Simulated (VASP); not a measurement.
# V3Ir (Pm-3n) in VASP: single point with PBE

Aim: the single point of V3Ir with PBE.

Program: VASP 6.6.1. These are calculated values, not measurements. Logs are shortened: lines on timing, memory, paths and dates and some standing lists are left out, and cuts for length are marked.

## Step 1: Starting point

The structure is cubic, space group Pm-3n (No. 223). Conventional cell: a = 4.763 Å, b = 4.763 Å, c = 4.763 Å, α = 90.00°, β = 90.00°, γ = 90.00°. Around V (site symmetry -4m2) lie 2 V at 2.38 Å and 4 Ir at 2.66 Å. Ir (site symmetry m-3) has 12 V at 2.66 Å as nearest neighbours.

The cell comes from a database or a generator and needn't be the stable form of this composition.

## Step 2: Single point, PBE

The input, INCAR:

```
PREC = Accurate
ENCUT = 520
EDIFF = 1E-6
ISMEAR = 0
SIGMA = 0.1
LREAL = F
LASPH = T
NELM = 100
ALGO = Normal
ISIF = 2
LWAVE = F
LCHARG = T
GGA = PE
LELF = T
LVHAR = T
NBANDS = 58
```

The input, KPOINTS:

```
regular mesh
0
Gamma
  4 4 4
```

The input, POSCAR:

```
V3Ir
1.0
    4.7627160000      0.0000000000      0.0000000000
    0.0000000000      4.7627160000      0.0000000000
    0.0000000000      0.0000000000      4.7627160000
V Ir
6 2
Direct
    0.5000000000      0.2500000000      0.0000000000
    0.5000000000      0.7500000000      0.0000000000
    0.2500000000      0.0000000000      0.5000000000
    0.7500000000      0.0000000000      0.5000000000
    0.0000000000      0.5000000000      0.2500000000
    0.0000000000      0.5000000000      0.7500000000
    0.5000000000      0.5000000000      0.5000000000
    0.0000000000      0.0000000000      0.0000000000
```

Potentials or basis: VASP PAW PBE potentials, release 64 (V_sv, Ir).

Launch:

```
> cat potpaw_PBE.64/V_sv/POTCAR potpaw_PBE.64/Ir/POTCAR > POTCAR
> mpirun -np 1 vasp_std > vasp.out
```

OUTCAR:

```text
PREC = Accurate
   ENCUT = 520
   EDIFF = 1E-6
   ISMEAR = 0
   LREAL = F
   LASPH = T
   NELM = 100
   ISIF = 2
   GGA = PE

 ion  position               nearest neighbor table
   1  0.500  0.250  0.000-   2 2.38   2 2.38   8 2.66   7 2.66   7 2.66   8 2.66   4 2.92   3 2.92
                             4 2.92   5 2.92   6 2.92   5 2.92   6 2.92   3 2.92
   2  0.500  0.750  0.000-   1 2.38   1 2.38   8 2.66   7 2.66   7 2.66   8 2.66   4 2.92   3 2.92
                             4 2.92   5 2.92   6 2.92   5 2.92   6 2.92   3 2.92
   3  0.250  0.000  0.500-   4 2.38   4 2.38   8 2.66   8 2.66   7 2.66   7 2.66   1 2.92   1 2.92
                             2 2.92   5 2.92   5 2.92   6 2.92   6 2.92   2 2.92
   4  0.750  0.000  0.500-   3 2.38   3 2.38   8 2.66   8 2.66   7 2.66   7 2.66   1 2.92   1 2.92
                             2 2.92   5 2.92   5 2.92   6 2.92   6 2.92   2 2.92
   5  0.000  0.500  0.250-   6 2.38   6 2.38   8 2.66   7 2.66   8 2.66   7 2.66   3 2.92   4 2.92
                             3 2.92   4 2.92   1 2.92   1 2.92   2 2.92   2 2.92
   6  0.000  0.500  0.750-   5 2.38   5 2.38   8 2.66   7 2.66   8 2.66   7 2.66   3 2.92   4 2.92
                             3 2.92   4 2.92   1 2.92   1 2.92   2 2.92   2 2.92
   7  0.500  0.500  0.500-   1 2.66   2 2.66   3 2.66   4 2.66   5 2.66   6 2.66   1 2.66   2 2.66
                             3 2.66   4 2.66   5 2.66   6 2.66
   8  0.000  0.000  0.000-   1 2.66   2 2.66   3 2.66   4 2.66   5 2.66   6 2.66   3 2.66   4 2.66
                             5 2.66   6 2.66   1 2.66   2 2.66

  LATTYP: Found a simple cubic cell.
 ALAT       =     4.7627160000

  Lattice vectors:

 A1 = (   4.7627160000,   0.0000000000,   0.0000000000)
 A2 = (   0.0000000000,   4.7627160000,   0.0000000000)
 A3 = (   0.0000000000,   0.0000000000,   4.7627160000)

Analysis of symmetry for initial positions (statically):
=====================================================================
 Subroutine PRICEL returns:
 Original cell was already a primitive cell.

 Routine SETGRP: Setting up the symmetry group for a
 simple cubic supercell.

 Subroutine GETGRP returns: Found 48 space group operations
 (whereof 24 operations were pure point group operations)
 out of a pool of 48 trial point group operations.

The static configuration has the point symmetry T_h .
 The point group associated with its full space group is O_h .

Analysis of symmetry for dynamics (positions and initial velocities):
=====================================================================
 Subroutine PRICEL returns:
 Original cell was already a primitive cell.

 Routine SETGRP: Setting up the symmetry group for a
 simple cubic supercell.

 Subroutine GETGRP returns: Found 48 space group operations
 (whereof 24 operations were pure point group operations)
 out of a pool of 48 trial point group operations.

The dynamic configuration has the point symmetry T_h .
 The point group associated with its full space group is O_h .

 Subroutine INISYM returns: Found 48 space group operations
 (whereof 24 operations are pure point group operations),
 and found     1 'primitive' translations

----------------------------------------------------------------------------------------

                                     Primitive cell

  volume of cell :     108.0349

  direct lattice vectors                    reciprocal lattice vectors
     4.762716000  0.000000000  0.000000000     0.209964230  0.000000000  0.000000000
     0.000000000  4.762716000  0.000000000     0.000000000  0.209964230  0.000000000
     0.000000000  0.000000000  4.762716000     0.000000000  0.000000000  0.209964230

  length of vectors
     4.762716000  4.762716000  4.762716000     0.209964230  0.209964230  0.209964230

  position of ions in fractional coordinates (direct lattice)
     0.500000000  0.250000000  0.000000000
     0.500000000  0.750000000  0.000000000
     0.250000000  0.000000000  0.500000000
     0.750000000  0.000000000  0.500000000
     0.000000000  0.500000000  0.250000000
     0.000000000  0.500000000  0.750000000
     0.500000000  0.500000000  0.500000000
     0.000000000  0.000000000  0.000000000

  ion indices of the primitive-cell ions
   primitive index   ion index
                 1           1
                 2           2
                 3           3
                 4           4
                 5           5
                 6           6
                 7           7
                 8           8

----------------------------------------------------------------------------------------

 KPOINTS: regular mesh

Automatic generation of k-mesh.
 Grid dimensions read from file:
 generate k-points for:    4    4    4

 Generating k-lattice:

  Cartesian coordinates                     Fractional coordinates (reciprocal lattice)
     0.052491058  0.000000000  0.000000000     0.250000000  0.000000000  0.000000000
     0.000000000  0.052491058  0.000000000     0.000000000  0.250000000  0.000000000
     0.000000000  0.000000000  0.052491058     0.000000000  0.000000000  0.250000000

  Length of vectors
     0.052491058  0.052491058  0.052491058

  Shift w.r.t. Gamma in fractional coordinates (k-lattice)
     0.000000000  0.000000000  0.000000000

 Subroutine IBZKPT returns following result:
 ===========================================

 Found     10 irreducible k-points:

 Following reciprocal coordinates:
            Coordinates               Weight
  0.000000  0.000000  0.000000      1.000000
  0.250000  0.000000  0.000000      6.000000
  0.500000  0.000000  0.000000      3.000000
  0.250000  0.250000  0.000000     12.000000
  0.500000  0.250000  0.000000     12.000000
  0.500000  0.500000  0.000000      3.000000
  0.250000  0.250000  0.250000      8.000000
  0.500000  0.250000  0.250000     12.000000
  0.500000  0.500000  0.250000      6.000000
  0.500000  0.500000  0.500000      1.000000
   k-points           NKPTS =     10   k-points in BZ     NKDIM =     10   number of bands    NBANDS=     58
   number of dos      NEDOS =    301   number of ions     NIONS =      8
   total plane-waves  NPLWV =  46656
   dimension x,y,z NGX =    36 NGY =   36 NGZ =   36
   dimension x,y,z NGXF=    72 NGYF=   72 NGZF=   72
   ions per type =               6   2
   NGX,Y,Z   is equivalent  to a cutoff of  12.57, 12.57, 12.57 a.u.
   NGXF,Y,Z  is equivalent  to a cutoff of  25.13, 25.13, 25.13 a.u.
 SYSTEM =  unknown system
   PREC   = accura    normal or accurate (medium, high low for compatibility)
   ISTART =      0    job   : 0-new  1-cont  2-samecut
   ICHARG =      2    charge: 1-file 2-atom 10-const
   ISPIN  =      1    spin polarized calculation?
   LNONCOLLINEAR =      F non collinear calculations
   LSORBIT =      F    spin-orbit coupling
   LASPH  =      T    aspherical Exc in radial PAW
   ENCUT  =  520.0 eV  38.22 Ry    6.18 a.u.   8.86  8.86  8.86*2*pi/ulx,y,z
   NELM   =    100;   NELMIN=  2; NELMDL= -5     # of ELM steps
   EDIFF  = 0.1E-05   stopping-criterion for ELM
   LREAL  =      F    real-space projection
   EDIFFG = 0.1E-04   stopping-criterion for IOM
   NSW    =      0    number of steps for IOM
   IBRION =     -1    ionic relax: 0-MD 1-quasi-New 2-CG
   NFREE  =      0    steps in history (QN), initial steepest desc. (CG)
   ISIF   =      2    stress and relaxation
   ISYM   =      2    0-nonsym 1-usesym 2-fastsym
   POTIM  = 0.5000    time-step for ionic-motion
   TEBEG  =    0.0;   TEEND  =   0.0 temperature during run
   PSTRESS=    0.0 pullay stress
   NELECT =      96.0000    total number of electrons
   NUPDOWN=      -1.0000    fix difference up-down
   EMIN   =  10.00;   EMAX   =-10.00  energy-range for DOS
   EFERMI =   0.00;   METHOD = LEGACY
   ISMEAR =     0;   SIGMA  =   0.10  broadening in eV -4-tet -1-fermi 0-gaus
   EFERMI_NEDOS =   21; number of points for ismear=-14 and -15
   IALGO  =     38    algorithm
   IMIX   =      4    mixing-type and parameters
     AMIX     =   0.40;   BMIX     =  1.00
     AMIX_MAG =   1.60;   BMIX_MAG =  1.00
  volume/ion in A,a.u.               =      13.50        91.13
  Fermi-wavevector in a.u.,A,eV,Ry     =   1.573900  2.974240 33.703838  2.477162
  Thomas-Fermi vector in A             =   2.675115
   LORBIT       =      0    0 simple, 1 ext, 2 COOP (PROOUT), +10 PAW based schemes
   GGA     = PE    functional components
   LHFCALC =     F    Hartree Fock is set to
   AEXX    =    0.0000 exact exchange contribution
   IVDW    =     0    specifies the selected vdW correction
   LEPSILON=     F    determine dielectric tensor
   LRPA    =     F    only Hartree local field effects (RPA)
 non-spin polarized calculation
 Gauss-broadening in eV      SIGMA  =   0.10
  energy-cutoff  :      520.00
  volume of cell :      108.03
 maximum number of plane-waves:      2945
 NGX is ok and might be reduce to    36
   NGX = 17   NGY = 17   NGZ = 17

 number of electron      96.0000068 magnetization

 Free energy of the ion-electron system (eV)
  ---------------------------------------------------
  ext. energy  EPLUGINS =         0.00000000
  ---------------------------------------------------
  free energy    TOTEN  =       -75.72740947 eV

  energy without entropy =      -75.69194774  energy(sigma->0) =      -75.70967860

 E-fermi :  10.2506     XC(G=0): -13.2413

 val. band max:       10.2058437303   @ k =   0.5000   0.5000   0.0000
 cond. band min:      10.2861553548   @ k =   0.2500   0.0000   0.0000
 fundamental gap:      0.0803116244
 Fermi energy:        10.2505556048

 k-point     1 :       0.0000    0.0000    0.0000
  band No.  band energies     occupation
      1     -54.0435      2.00000
      2     -53.9790      2.00000
      3     -53.9790      2.00000
      4     -53.7932      2.00000
      5     -53.7932      2.00000
      6     -53.7932      2.00000
[... 599 lines left out ...]
     57      12.1733      0.00000
     58      12.1796      0.00000

------------------------ aborting loop because EDIFF is reached ----------------------------------------

  FORCE on cell =-STRESS in cart. coord.  units (eV):
  Direction    XX          YY          ZZ          XY          YZ          ZX
  --------------------------------------------------------------------------------------
  -------------------------------------------------------------------------------------
  Total        1.9436511      1.9436511      1.9436511     -0.0000000      0.0000000      0.0000000
  in kB       28.8247030     28.8247030     28.8247030     -0.0000000      0.0000000      0.0000000
  external PRESSURE =      28.8247030 kB  Pullay stress =       0.0000000 kB

 VOLUME and BASIS-vectors are now :
 -----------------------------------------------------------------------------
  energy-cutoff  :      520.00
  volume of cell :      108.03
      direct lattice vectors                 reciprocal lattice vectors
     4.762716000  0.000000000  0.000000000     0.209964230  0.000000000  0.000000000
     0.000000000  4.762716000  0.000000000     0.000000000  0.209964230  0.000000000
     0.000000000  0.000000000  4.762716000     0.000000000  0.000000000  0.209964230

 POSITION                                       TOTAL-FORCE (eV/Angst)
 -----------------------------------------------------------------------------------
      2.38136      1.19068      0.00000        -0.000000      0.000000      0.000000
      2.38136      3.57204      0.00000         0.000000      0.000000      0.000000
      1.19068      0.00000      2.38136        -0.000000     -0.000000     -0.000000
      3.57204      0.00000      2.38136         0.000000      0.000000      0.000000
      0.00000      2.38136      1.19068        -0.000000     -0.000000     -0.000000
      0.00000      2.38136      3.57204        -0.000000      0.000000      0.000000
      2.38136      2.38136      2.38136        -0.000000      0.000000     -0.000000
      0.00000      0.00000      0.00000        -0.000000      0.000000     -0.000000
 -----------------------------------------------------------------------------------
    total drift:                                0.000000      0.000000     -0.000000

  FREE ENERGIE OF THE ION-ELECTRON SYSTEM (eV)
  ---------------------------------------------------
  free  energy   TOTEN  =       -75.7274094683 eV

  energy  without entropy=      -75.6919477405  energy(sigma->0) =      -75.70967860
```

Wall time 45 s (1 thread of Intel Xeon Platinum 8488C (Sapphire Rapids), shared host); peak memory 0.23 GiB.

Results:

```yaml
Free_energy: -75.7274 eV
Pressure: 2.9 GPa
Band_gap_on_the_k_mesh: none (metal or under the smearing width)
```

Levels at points of the mesh, in eV from the Fermi level:
```csv
k point,band 45,band 46,band 47,band 48,band 49,band 50,band 51,band 52
"(0.00, 0.00, 0.00)",-1.33,-1.33,-1.33,-1.02,-1.02,0.60,0.60,0.82
"(0.50, 0.00, 0.00)",-0.56,-0.56,-0.46,-0.46,0.25,0.25,0.39,0.39
"(0.50, 0.50, 0.00)",-1.09,-0.06,-0.06,-0.04,-0.04,0.65,0.79,0.93
"(0.50, 0.50, 0.50)",-0.85,-0.85,-0.85,-0.85,0.99,0.99,0.99,0.99
```
